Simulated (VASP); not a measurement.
# Band edges against the vacuum: H-terminated Si(111), part 3 of 3

Where do the bulk band edges lie against the vacuum outside H-terminated Si(111)?

VASP 6.6.1, plane waves and PAW; the level of theory is named at each step.

So far, gap on the k-mesh (eV): step 3 (band edges of the bulk) 0.614.

## 5. Potential and states of the slab

Level of this step: PBE; plane waves and PAW (Si, H) (VASP).

A static run writes the electrostatic potential without exchange and correlation (LVHAR), which is flat in the vacuum and gives the level to count from. The dipole correction cancels the field that unlike faces would set up across the vacuum.

File INCAR:

```
SYSTEM = Si10H
PREC = Normal
ENCUT = 320
EDIFF = 1E-06
NELM = 120
ISMEAR = 0
SIGMA = 0.03
LREAL = Auto
ALGO = Fast
GGA = PE
NBANDS = 63
LORBIT = 11
LWAVE = .FALSE.
LCHARG = .TRUE.
KPAR = 4
IDIPOL = 3
LDIPOL = .TRUE.
DIPOL = 0.5 0.5 0.5
LVHAR = .TRUE.
LVACPOTAV = .TRUE.
NEDOS = 1500
```

File POSCAR:

```
Si10H
1.0
    3.8669468306      0.0000000000      0.0000000000
    1.9334734153      3.3488741904      0.0000000000
    0.0000000000      0.0000000000     48.1454770087
Si H
20 2
Direct
    0.6666666700      0.6666666700      0.1971358404
    0.0000000000      0.0000000000      0.2130217003
    0.0000000000      0.0000000000      0.2622332925
    0.3333333300      0.3333333300      0.2786434692
    0.3333333300      0.3333333300      0.3278688289
    0.6666666700      0.6666666700      0.3442319979
    0.6666666700      0.6666666700      0.3934418841
    0.0000000000      0.0000000000      0.4098386964
    0.0000000000      0.0000000000      0.4590031846
    0.3333333300      0.3333333300      0.4754324057
    0.3333333300      0.3333333300      0.5245675943
    0.6666666700      0.6666666700      0.5409968154
    0.6666666700      0.6666666700      0.5901613036
    0.0000000000      0.0000000000      0.6065581159
    0.0000000000      0.0000000000      0.6557680021
    0.3333333300      0.3333333300      0.6721311711
    0.3333333300      0.3333333300      0.7213565308
    0.6666666700      0.6666666700      0.7377667075
    0.6666666700      0.6666666700      0.7869782997
    0.0000000000      0.0000000000      0.8028641596
    0.6666666700      0.6666666700      0.1658488446
    0.0000000000      0.0000000000      0.8341511554
```

File KPOINTS:

```
Automatic mesh
0
Gamma
9 9 1
0 0 0
```

File KPOINTS_OPT:

```
Line mode
14
Line-mode
Reciprocal
  0.00000000   0.00000000   0.00000000 GAMMA
  0.00000000  -0.50000000   0.00000000 M

  0.00000000  -0.50000000   0.00000000 M
  0.33333333  -0.33333333   0.00000000 K

  0.33333333  -0.33333333   0.00000000 K
  0.00000000   0.00000000   0.00000000 GAMMA
```

The projector-augmented-wave data sets are Si and H (PBE family, release 64).

Launch:

```bash
$ mpirun -np 4 vasp_std
```

Log:

```text
[... set-up lines as in an earlier step ...]
 entering main loop
       N       E                     dE             d eps       ncg     rms          rms(c)
DAV:   1     0.204037734496E+03    0.20404E+03   -0.22344E+04  1512   0.697E+02
DAV:   2    -0.961844109175E+02   -0.30022E+03   -0.28254E+03  1958   0.150E+02
DAV:   3    -0.116508694213E+03   -0.20324E+02   -0.19953E+02  1842   0.372E+01
DAV:   4    -0.117317839120E+03   -0.80914E+00   -0.80516E+00  2320   0.833E+00
DAV:   5    -0.117337413112E+03   -0.19574E-01   -0.19559E-01  2048   0.127E+00    0.160E+01
RMM:   6    -0.115782895709E+03    0.15545E+01   -0.74068E-01  1578   0.208E+00    0.966E+00
RMM:   7    -0.115048744794E+03    0.73415E+00   -0.20086E+00  1705   0.357E+00    0.734E-01
RMM:   8    -0.115051924785E+03   -0.31800E-02   -0.17454E-01  1818   0.122E+00    0.293E-01
RMM:   9    -0.115054610111E+03   -0.26853E-02   -0.43261E-02  2104   0.574E-01    0.307E-01
RMM:  10    -0.115055445590E+03   -0.83548E-03   -0.85283E-03  2277   0.249E-01    0.410E-01
RMM:  11    -0.115054459242E+03    0.98635E-03   -0.39328E-03  1783   0.156E-01    0.324E-01
RMM:  12    -0.115054544037E+03   -0.84795E-04   -0.73429E-04  2032   0.689E-02    0.321E-01
RMM:  13    -0.115054941173E+03   -0.39714E-03   -0.65942E-04  1931   0.584E-02    0.257E-01
RMM:  14    -0.115055110259E+03   -0.16909E-03   -0.17889E-04  1992   0.301E-02    0.266E-01
RMM:  15    -0.115055702951E+03   -0.59269E-03   -0.10360E-04  1851   0.245E-02    0.239E-01
RMM:  16    -0.115055858181E+03   -0.15523E-03   -0.39431E-05  1885   0.142E-02    0.231E-01
RMM:  17    -0.115055989196E+03   -0.13102E-03   -0.14003E-05  1845   0.920E-03    0.222E-01
RMM:  18    -0.115056014071E+03   -0.24875E-04   -0.42796E-06  1552   0.544E-03    0.216E-01
RMM:  19    -0.115056049026E+03   -0.34955E-04   -0.26693E-06  1479   0.385E-03    0.200E-01
RMM:  20    -0.115056057292E+03   -0.82654E-05   -0.19283E-06  1451   0.312E-03    0.187E-01
RMM:  21    -0.115056071541E+03   -0.14249E-04   -0.25516E-06  1521   0.334E-03    0.168E-01
RMM:  22    -0.115056075169E+03   -0.36288E-05   -0.29359E-06  1531   0.365E-03    0.145E-01
RMM:  23    -0.115056074051E+03    0.11188E-05   -0.23563E-06  1476   0.340E-03    0.124E-01
RMM:  24    -0.115056068326E+03    0.57242E-05   -0.50823E-06  1706   0.474E-03    0.909E-02
RMM:  25    -0.115056065920E+03    0.24062E-05   -0.16992E-06  1241   0.310E-03    0.732E-02
RMM:  26    -0.115056064859E+03    0.10608E-05   -0.27177E-06  1445   0.352E-03    0.493E-02
RMM:  27    -0.115056064007E+03    0.85267E-06   -0.27291E-06  1492   0.365E-03
 -----------------------------------------------------------------------------
|                                                                             |
|           W    W    AA    RRRRR   N    N  II  N    N   GGGG   !!!           |
|           W    W   A  A   R    R  NN   N  II  NN   N  G    G  !!!           |
|           W    W  A    A  R    R  N N  N  II  N N  N  G       !!!           |
|           W WW W  AAAAAA  RRRRR   N  N N  II  N  N N  G  GGG   !            |
|           WW  WW  A    A  R   R   N   NN  II  N   NN  G    G                |
|           W    W  A    A  R    R  N    N  II  N    N   GGGG   !!!           |
|                                                                             |
|     Did not find any points to average over, which means that no vacuum     |
|     field-free region was found. Please increase the size of  your cell     |
|     in the dimension of the dipole correction to obtain accurate            |
|     workfunction values.                                                    |
|                                                                             |
 -----------------------------------------------------------------------------

   1 F= -.11505606E+03 E0= -.11505606E+03  d E =-.101741E-10
 Start KPOINTS_OPT (optional k-point list driver)
k-point batch [1-12\42]
       N       E                     dE             ncg
DAV:   1     0.147057342704E+04   -0.67029E+04     1552
DAV:   2    -0.209836329323E+04   -0.35689E+04     1926
DAV:   3    -0.240085606885E+04   -0.30249E+03     1920
DAV:   4    -0.241345018909E+04   -0.12594E+02     2240
DAV:   5    -0.241381337008E+04   -0.36318E+00     2073
DAV:   6    -0.241382890543E+04   -0.15535E-01     2328
DAV:   7    -0.241382940816E+04   -0.50273E-03     2104
DAV:   8    -0.241382942871E+04   -0.20557E-04     2016
DAV:   9    -0.241382942992E+04   -0.12009E-05     1544
DAV:  10    -0.241382943003E+04   -0.11928E-06     1320
[...]
k-point batch [37-42\42]
       N       E                     dE             ncg
DAV:   1     0.101831391368E+05   -0.16088E+03      772
DAV:   2     0.832500696778E+04   -0.18581E+04     1011
DAV:   3     0.816853822540E+04   -0.15647E+03      969
DAV:   4     0.816068062931E+04   -0.78576E+01     1208
DAV:   5     0.816050867409E+04   -0.17196E+00     1049
DAV:   6     0.816049949268E+04   -0.91814E-02     1264
DAV:   7     0.816049932054E+04   -0.17214E-03     1041
DAV:   8     0.816049931007E+04   -0.10470E-04     1056
DAV:   9     0.816049930954E+04   -0.53457E-06      785
```

It took 96 s on 4 MPI ranks of Intel Xeon 6975P-C (Granite Rapids), shared host; peak memory 1.8 GiB; 5.1 min of CPU time.

Parts of OUTCAR (step 5):

```text
   NELECT =      82.0000    total number of electrons

 E-fermi :   2.2276

 k-point     1 :       0.0000    0.0000    0.0000
  band No.  band energies     occupation
    ...
     37       1.8750      2.00000
     38       2.0005      2.00000
     39       2.0005      2.00000
     40       2.1020      2.00000
     41       2.1020      2.00000
     42       3.6215      0.00000
     43       3.6712      0.00000
     44       3.7563      0.00000
     45       3.8692      0.00000
     46       4.0109      0.00000
    ...

  Total       -0.5068020     -0.5068020     -0.8724491     -0.0000000     -0.0000000     -0.0000000
  in kB       -1.3023460     -1.3023460     -2.2419615     -0.0000000     -0.0000000     -0.0000000
  external PRESSURE =      -1.6155511 kB  Pullay stress =       0.0000000 kB

 POSITION                                       TOTAL-FORCE (eV/Angst)
 -----------------------------------------------------------------------------------
      3.86695      2.23258      9.49120        -0.000000     -0.000000      0.026067
      0.00000      0.00000     10.25603         0.000000     -0.000000      0.003408
      0.00000      0.00000     12.62535        -0.000000      0.000000     -0.012307
      1.93347      1.11629     13.41542        -0.000000      0.000000     -0.013242
      1.93347      1.11629     15.78540        -0.000000      0.000000     -0.003609
      3.86695      2.23258     16.57321        -0.000000     -0.000000     -0.002013
      3.86695      2.23258     18.94245        -0.000000      0.000000      0.001207
      0.00000      0.00000     19.73188         0.000000     -0.000000      0.002941
      0.00000      0.00000     22.09893         0.000000      0.000000      0.002589
      1.93347      1.11629     22.88992         0.000000      0.000000      0.001804
      1.93347      1.11629     25.25556        -0.000000      0.000000     -0.001804
      3.86695      2.23258     26.04655        -0.000000      0.000000     -0.002589
      3.86695      2.23258     28.41360        -0.000000      0.000000     -0.002941
      0.00000      0.00000     29.20303        -0.000000     -0.000000     -0.001207
      0.00000      0.00000     31.57226         0.000000      0.000000      0.002013
      1.93347      1.11629     32.36008         0.000000      0.000000      0.003609
      1.93347      1.11629     34.73005         0.000000     -0.000000      0.013242
      3.86695      2.23258     35.52013         0.000000     -0.000000      0.012307
      3.86695      2.23258     37.88945        -0.000000      0.000000     -0.003408
      0.00000      0.00000     38.65428         0.000000      0.000000     -0.026067
      3.86695      2.23258      7.98487         0.000000     -0.000000      0.011715
      0.00000      0.00000     40.16061        -0.000000      0.000000     -0.011715
 -----------------------------------------------------------------------------------
    total drift:                               -0.000002     -0.000001     -0.000010

  FREE ENERGIE OF THE ION-ELECTRON SYSTEM (eV)
  ---------------------------------------------------
  free  energy   TOTEN  =      -115.0560640066 eV

  energy  without entropy=     -115.0560640066  energy(sigma->0) =     -115.05606401

 vacuum level on the upper side and lower side of the slab         6.784         6.784

[... 9 parts as in an earlier step ...]

[... 9 further parts left out ...]
```

This step gave:

```
electronic cycles                                 : 27
Fermi energy                                      : 2.228 eV
least gap on mesh and path                        : 0.7347 eV
least direct gap on mesh and path                 : 1.519 eV
vacuum levels                                     : 6.784, 6.784 eV
ionisation potentials of the upper and lower face : 4.682, 4.682 eV
electron affinities of the upper and lower face   : 3.947, 3.947 eV
```

Electronic bands along the path, in eV, zero at the valence-band top; v1 is the highest filled band, c1 the lowest empty one:

```csv
point,v4,v3,v2,v1,c1,c2,c3,c4
Γ,-0.10,-0.10,0.00,0.00,1.52,1.57,1.65,1.77
0.46 of the way,-0.90,-0.73,-0.72,-0.59,1.34,1.51,1.65,1.76
M,-1.51,-1.32,-1.31,-1.19,0.81,0.86,0.97,1.02
0.54 of the way,-2.08,-1.81,-1.63,-1.61,1.19,1.62,2.24,2.31
K,-2.32,-2.12,-2.12,-2.12,1.77,1.78,1.78,2.18
0.46 of the way,-1.85,-1.47,-1.04,-0.74,2.02,2.02,2.34,2.35
Γ,-0.10,-0.10,0.00,0.00,1.52,1.57,1.65,1.77
```

Of the projections kept (Si, H), the largest for each band there; the rest of the weight can lie on other orbitals:

```csv
point,v4,v3,v2,v1,c1,c2,c3,c4
Γ,Si 1.00,Si 1.00,Si 1.00,Si 1.00,Si 1.00,Si 1.00,Si 0.99,Si 0.99
M,Si 1.00,Si 1.00,Si 0.99,Si 1.00,Si 1.00,Si 1.00,Si 0.98,Si 1.00
K,Si 1.00,Si 1.00,Si 1.00,Si 1.00,Si 1.00,Si 0.98,Si 0.98,Si 1.00
Γ,Si 1.00,Si 1.00,Si 1.00,Si 1.00,Si 1.00,Si 1.00,Si 0.99,Si 0.99
```

The planar average of the electrostatic potential oscillates, so the rows of the table below give means over windows of 3.12 Å about each position, cut where the curve ends. Its maxima inside the range that stand out by 2 % of the span (Å: eV): 11.5: 1.97, 14.6: 2.00, 17.7: 1.98, 21.0: 1.98, 24.1: 1.99, 27.2: 1.98, 30.4: 1.98, 33.5: 2.00, 36.7: 1.97. Its minima: 9.9: -13.5, 13.0: -13.2, 16.2: -13.2, 19.4: -13.2, 22.5: -13.2, 25.6: -13.2, 28.8: -13.2, 32.0: -13.2, 35.1: -13.2, 38.2: -13.5.

Zero at the Fermi level. The planar average of the electrostatic potential by height; means over each step:

```csv
height (Å),planar average of the electrostatic potential (eV)
1.56,4.56
4.68,4.56
7.80,1.74
10.92,-5.73
14.04,-5.65
17.16,-5.67
20.28,-5.68
23.40,-5.68
26.52,-5.69
29.64,-5.69
32.76,-5.71
35.88,-5.72
39.00,-5.02
42.12,4.47
45.24,4.56
```

Density of states in the PAW spheres, an atom over height of the layer and energy from the Fermi level.

Ten even steps from '_' (0.000 states/eV) to '@' (0.335 states/eV), each cell a mean:
```
____________________________________________
____________________________________________
__..__................................__..__
__..::..::::::::::::::::::::::::::::..::..__
__====++++++++**++++++++++++**++++++++====__
..**######%%####################%%######**..
..**%%%%##%%##**####****####**##%%##%%%%**..
..##@@@@%%##%%@@%%%%@@@@%%%%@@%%##%%@@@@##..
::##%%%%%%####%%%%########%%%%####%%%%%%##::
::####%%%%%%######%%####%%######%%%%%%####::
--**====++++++++++==++++==++++++++++====**--
++@@##--==++++++++********++++++++==--##@@++
**##==============--------==============##**
______................................______
......::::::::::::::::::::::::::::::::......
..::::::::----::::::::::::::::----::::::::..
..::::::::::::----::::::::----::::::::::::..
::==++================================++==::
::**@@######********************######@@**::
..==++--**++++++++++++++++++++++++**--++==..
__..........::..::::::::::::..::..........__
..==..::__..__..____________..__..__::..==..
```
Columns: height of the layer (Å) from 8 to 40.2 (not evenly spaced); rows upwards: energy from the Fermi level (eV) from -7.9 to 0.5.

Electrostatic potential energy in the ca plane at fractional y = 0.000, with atoms of Si and H within 0.2 Å of it. With pseudopotentials it is smooth inside the atoms' cores, unlike the true potential.

Values in eV, 6 rows by 16 columns, each cell a mean:
```
-41   0   6   5   5   5 -10 -42  -7   2   7   7   7   7   7   7
 -3   3   5   3   3   5   1  -3   4   6   7   7   7   7   7   7
  2   1   4  -1   0   4   0   3   6   7   7   7   7   7   7   7
  2   2   4   0   1   4   1   3   6   7   7   7   7   7   7   7
-12   3   5   4   4   5   0 -13   2   6   7   7   7   7   7   7
-47  -2   6   6   6   5 -15 -48 -12   0   7   7   7   7   7   7
```
Columns run along c (16.0 Å, from fractional 0.65 to 0.98 of the cell; values clipped at the 3rd and 97th percentile), rows up along a (3.9 Å). Atoms in or near the plane, at fractional coordinates: Si at (0.66, 0.00), Si at (0.80, 0.00), H at (0.83, 0.00).

Valence density in the ca plane at fractional y = 0.000, with atoms of Si and H within 0.2 Å of it. It is the smooth field of the valence electrons, not physical close to the nuclei.

Ten steps, logarithmic in the rise over the least value, from '0' (-0.1 e/Å³) to '9' (1.4 e/Å³), each cell a mean:
```
56765544444444445676578997544444444444444444
77765544555554455677777766544444444444444444
77766555566655555677766554444444444444444444
66666556677766555667655444444444444444444444
66666556778776656666654444444444444444444444
66666556678776556666655444444444444444444444
67766555667665555677665544444444444444444444
77765555556555555677776655444444444444444444
67765544455544455677677886544444444444444444
14765544444444445675078998544444444444444444
```
Columns run along c (16.0 Å, from fractional 0.65 to 0.98 of the cell), rows up along a (3.9 Å). Atoms in or near the plane, at fractional coordinates: Si at (0.66, 0.00), Si at (0.80, 0.00), H at (0.83, 0.00).

The map of layer states is cut here 0.5 eV above the Fermi level, so it leaves out the states above that.

The vacuum level lies 4.68 eV above the highest filled level at the upper face; both faces agree, as the slab has next to no dipole.

The program found no field-free point at its default tolerance, but its printed level agrees with the flat part of the planar average.

## 6. Lining up bulk and slab

This step: band edges against the vacuum, PBE; plane waves and PAW (VASP 6.6.1).

This step runs nothing: it gathers the runs above.

This step gave:

```yaml
ionisation_energy: 4.645 eV
offset_spread: 5.00e-4 eV
bulk_gap: 0.6138 eV
slab_gap: 0.7347 eV
electron_affinity: 4.031 eV
```

The averaged core potentials of the four middle atoms lie -3.478 eV from those of the bulk run. The bulk valence top (5.617 eV), moved by that offset, is taken from the upper vacuum level (6.784 eV).

## 7. What came out

- ionisation energy: 4.65 eV
- electron affinity: 4.03 eV

What this shows: The bulk valence-band top lies 4.65 eV below the vacuum of H-terminated Si(111), and the conduction-band bottom 4.03 eV. The slab's least gap is 0.73 eV, against 0.61 eV in the bulk. Confinement widens it, surface states can narrow it, and the two gaps need not lie at the same wave vector; the faces' own affinities count to the slab's lowest empty state. The offsets of the four middle atoms spread by 0.00 eV; a shift common to all four would not show in it. The bulk edges are read on a mesh, so a band minimum between its points makes the gap too large and the affinity too small. One thickness was run. Semilocal band edges put the valence top too high and the gap too small.

Calculation against experiment:

| quantity | measured | PBE |
| --- | --- | --- |
| band gap (gap on the k-mesh) (eV) | 1.12 | 0.61 (-0.51 eV) |

Measured values from pmc:6179974 (2018).

How well it matches: The band gap is off by -0.51 eV. Local and semilocal functionals usually give gaps below the measured ones. The computed gap is read on a k-mesh, which can miss the band edges. An optical gap can lie under the band gap by the exciton's binding. Zero-point and thermal motion shift the measured gap.

[Lines on the potential files, build, host, timing and source positions are cut from VASP's logs without a mark.]

[Logs are printed without paths, hosts, clocks, repeated set-up lines and the standing remarks that a program may print on its own settings, such as how far it seeks lower states.]

[Hosts, paths, dates, database ids (printed as entryN), source tags and the programs' standing remarks are cut or masked in the printed files.]

[Runs that stopped without an error message from VASP are left out.]

[In band tables of VASP the shares of atoms and orbitals are scaled to a sum of 1 inside the atoms' spheres.]
